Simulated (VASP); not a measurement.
# Cu3Pd (P4/mmm) in VASP: notebook, part 2 of 3

VASP 6.6.1. The steps go on from the part before.

**3. Electric field gradients, PBEsol (zz strain of +1 %)**

INCAR reads:

```
PREC = Accurate
ENCUT = 520
EDIFF = 1E-8
ISMEAR = -1
SIGMA = 0.05
LREAL = False
LASPH = True
NELM = 120
ALGO = Normal
ISIF = 2
LWAVE = False
LCHARG = False
GGA = PS
LEFG = True
NBANDS = 30
GGA_COMPAT = False
```

KPOINTS reads:

```
Automatic mesh
0
Gamma
  11 11 11
```

POSCAR reads:

```
Cu3Pd
1.0
    3.6970000000      0.0000000000      0.0000000000
    0.0000000000      3.6970000000      0.0000000000
    0.0000000000      0.0000000000      3.6955900000
Cu Pd
3 1
Direct
    0.0000000000      0.5000000000      0.5000000000
    0.5000000000      0.0000000000      0.5000000000
    0.5000000000      0.5000000000      0.0000000000
    0.0000000000      0.0000000000      0.0000000000
```

Potentials or basis: VASP PAW PBE potentials, release 64 (Cu, Pd).

Command:

```sh
cat potpaw_PBE.64/Cu/POTCAR potpaw_PBE.64/Pd/POTCAR > POTCAR
mpirun -np 1 vasp_std > vasp.out
```

OUTCAR:

```text
PREC = Accurate
   ENCUT = 520
   EDIFF = 1E-8
   ISMEAR = -1
   LREAL = False
   LASPH = True
   NELM = 120
   ISIF = 2
   GGA = PS

 ion  position               nearest neighbor table
   1  0.000  0.500  0.500-   3 2.61   4 2.61   3 2.61   4 2.61   4 2.61   4 2.61   3 2.61   3 2.61
                             2 2.61   2 2.61   2 2.61   2 2.61
   2  0.500  0.000  0.500-   3 2.61   4 2.61   3 2.61   4 2.61   3 2.61   3 2.61   4 2.61   4 2.61
                             1 2.61   1 2.61   1 2.61   1 2.61
   3  0.500  0.500  0.000-   1 2.61   2 2.61   1 2.61   2 2.61   2 2.61   2 2.61   1 2.61   1 2.61
                             4 2.61   4 2.61   4 2.61   4 2.61
   4  0.000  0.000  0.000-   1 2.61   2 2.61   1 2.61   2 2.61   1 2.61   1 2.61   2 2.61   2 2.61
                             3 2.61   3 2.61   3 2.61   3 2.61

  LATTYP: Found a simple tetragonal cell.
 ALAT       =     3.6970000000
 C/A-ratio  =     0.9996186097

  Lattice vectors:

 A1 = (   3.6970000000,   0.0000000000,   0.0000000000)
 A2 = (   0.0000000000,   3.6970000000,   0.0000000000)
 A3 = (   0.0000000000,   0.0000000000,   3.6955900000)

Analysis of symmetry for initial positions (statically):
=====================================================================
 Subroutine PRICEL returns:
 Original cell was already a primitive cell.

 Routine SETGRP: Setting up the symmetry group for a
 simple tetragonal supercell.

 Subroutine GETGRP returns: Found 16 space group operations
 (whereof 16 operations were pure point group operations)
 out of a pool of 16 trial point group operations.

The static configuration has the point symmetry D_4h.

Analysis of symmetry for dynamics (positions and initial velocities):
=====================================================================
 Subroutine PRICEL returns:
 Original cell was already a primitive cell.

[... 965 lines left out ...]
  -------------------------------------------------------------------------------------
  Total       -1.6166993     -1.6166993     -1.6098227      0.0000000      0.0000000      0.0000000
  in kB      -51.2810784    -51.2810784    -51.0629536      0.0000000      0.0000000      0.0000000
  external PRESSURE =     -51.2083701 kB  Pullay stress =       0.0000000 kB

 VOLUME and BASIS-vectors are now :
 -----------------------------------------------------------------------------
  energy-cutoff  :      520.00
  volume of cell :       50.51
      direct lattice vectors                 reciprocal lattice vectors
     3.697000000  0.000000000  0.000000000     0.270489586  0.000000000  0.000000000
     0.000000000  3.697000000  0.000000000     0.000000000  0.270489586  0.000000000
     0.000000000  0.000000000  3.695590000     0.000000000  0.000000000  0.270592788

 POSITION                                       TOTAL-FORCE (eV/Angst)
 -----------------------------------------------------------------------------------
      0.00000      1.84850      1.84780         0.000000      0.000000      0.000000
      1.84850      0.00000      1.84780         0.000000      0.000000      0.000000
      1.84850      1.84850      0.00000         0.000000      0.000000      0.000000
      0.00000      0.00000      0.00000         0.000000      0.000000      0.000000
 -----------------------------------------------------------------------------------
    total drift:                                0.000000      0.000000      0.000000

  FREE ENERGIE OF THE ION-ELECTRON SYSTEM (eV)
  ---------------------------------------------------
  free  energy   TOTEN  =       -19.2578146836 eV

  energy  without entropy=      -19.2450034038  energy(sigma->0) =      -19.25140904

 Electric field gradients (V/A^2)
---------------------------------------------------------------------
 ion       V_xx      V_yy      V_zz      V_xy      V_xz      V_yz
---------------------------------------------------------------------
   1      26.086   -13.050   -13.036     0.000    -0.000     0.000
   2     -13.050    26.086   -13.036     0.000     0.000     0.000
   3     -13.026   -13.026    26.052     0.000     0.000     0.000
   4       0.012     0.012    -0.024     0.000    -0.000    -0.000
---------------------------------------------------------------------

 Electric field gradients after diagonalization (V/A^2)
 (convention: |V_zz| > |V_xx| > |V_yy|)
----------------------------------------------------------------------
 ion       V_xx      V_yy      V_zz     asymmetry (V_yy - V_xx)/ V_zz
----------------------------------------------------------------------
   1     -13.050   -13.036    26.086       0.001
   2     -13.050   -13.036    26.086       0.001
   3     -13.026   -13.026    26.052       0.000
   4       0.012     0.012    -0.024       0.000
----------------------------------------------------------------------

           NMR quadrupolar parameters

 Cq : quadrupolar parameter    Cq=e*Q*V_zz/h
 eta: asymmetry parameters     (V_yy - V_xx)/ V_zz
 Q  : nuclear electric quadrupole moment in mb (millibarn)
----------------------------------------------------------------------
 ion       Cq(MHz)       eta       Q (mb)
----------------------------------------------------------------------
   1       0.063       0.001       1.000
   2       0.063       0.001       1.000
   3       0.063       0.000       1.000
   4      -0.000       0.000       1.000
----------------------------------------------------------------------
```

OSZICAR:

```text
N       E                     dE             d eps       ncg     rms          rms(c)
DAV:   1     0.339687533883E+03    0.33969E+03   -0.18877E+04  8024   0.227E+03
[... 11 lines left out ...]
DAV:  13    -0.192578183544E+02   -0.10883E-05   -0.10079E-04 11946   0.163E-01    0.173E-02
DAV:  14    -0.192578159596E+02    0.23949E-05   -0.77742E-06 11822   0.621E-02    0.933E-03
DAV:  15    -0.192578147846E+02    0.11749E-05   -0.30689E-06 12078   0.312E-02    0.243E-03
DAV:  16    -0.192578147826E+02    0.20455E-08   -0.43876E-07 12048   0.830E-03    0.983E-04
DAV:  17    -0.192578147455E+02    0.37041E-07   -0.10308E-08  5768   0.151E-03    0.707E-04
DAV:  18    -0.192578146834E+02    0.62146E-07   -0.13991E-08  5004   0.319E-03    0.138E-04
DAV:  19    -0.192578146836E+02   -0.17826E-09   -0.50365E-09  4830   0.777E-04
   1 F= -.19257815E+02 E0= -.19251409E+02  d E =-.128113E-01
```

stdout:

```text
POSCAR found type information on POSCAR CuPd
 POSCAR found :  2 types and       4 ions
 scaLAPACK will be used
 -----------------------------------------------------------------------------
|                                                                             |
|                                                                             |
|     You enforced a specific xc type in the INCAR file but a different       |
|     I HOPE YOU KNOW WHAT YOU ARE DOING!                                     |
|                                                                             |
 -----------------------------------------------------------------------------

 LDA part: xc-table for (Slater+PW92), standard interpolation
 POSCAR, INCAR and KPOINTS ok, starting setup
 FFT: planning ... GRIDC
 FFT: planning ... GRID_SOFT
 FFT: planning ... GRID
 WAVECAR not read
 entering main loop
ion   1

ion   2

ion   3

ion   4
```

Run time: 3.6 min. Hardware: 1 thread of Oxide Virtual Turin-like, shared host; peak memory 0.25 GiB.

What came out:

| Property | Result |
| --- | --- |
| Free energy | -19.2578 eV |
| Pressure | -5.1 GPa |
| Band gap on the k mesh | zero (an odd number of electrons rules out a gap without spin polarisation) |
| Largest electric field gradient by atom | Cu +26.1; Pd -0.0 V/Å² |

Levels at points of the mesh, in eV from the Fermi level:
| k point | band 19 | band 20 | band 21 | band 22 | band 23 | band 24 |
| --- | --- | --- | --- | --- | --- | --- |
| (0.00, 0.00, 0.00) | -0.39 | -0.39 | -0.39 | 2.08 | 2.08 | 2.09 |

Electric field gradients, principal values (V/Å²):
```tsv
atom	least	middle	greatest (by size)
1 Cu	-13.036	-13.050	26.086
2 Cu	-13.036	-13.050	26.086
3 Cu	-13.026	-13.026	26.052
4 Pd	0.012	0.012	-0.024
```

Caveat: the cell differs from its parent crystal (zz strain of +1 %); the cell stands under tension; without QUAD_EFG the Cq values of the log hold for a quadrupole moment of 1 mb, not for the nuclei; the PAW data sets were made with another functional, which shifts forces and pressure a little.

[end of part 2 of 3]
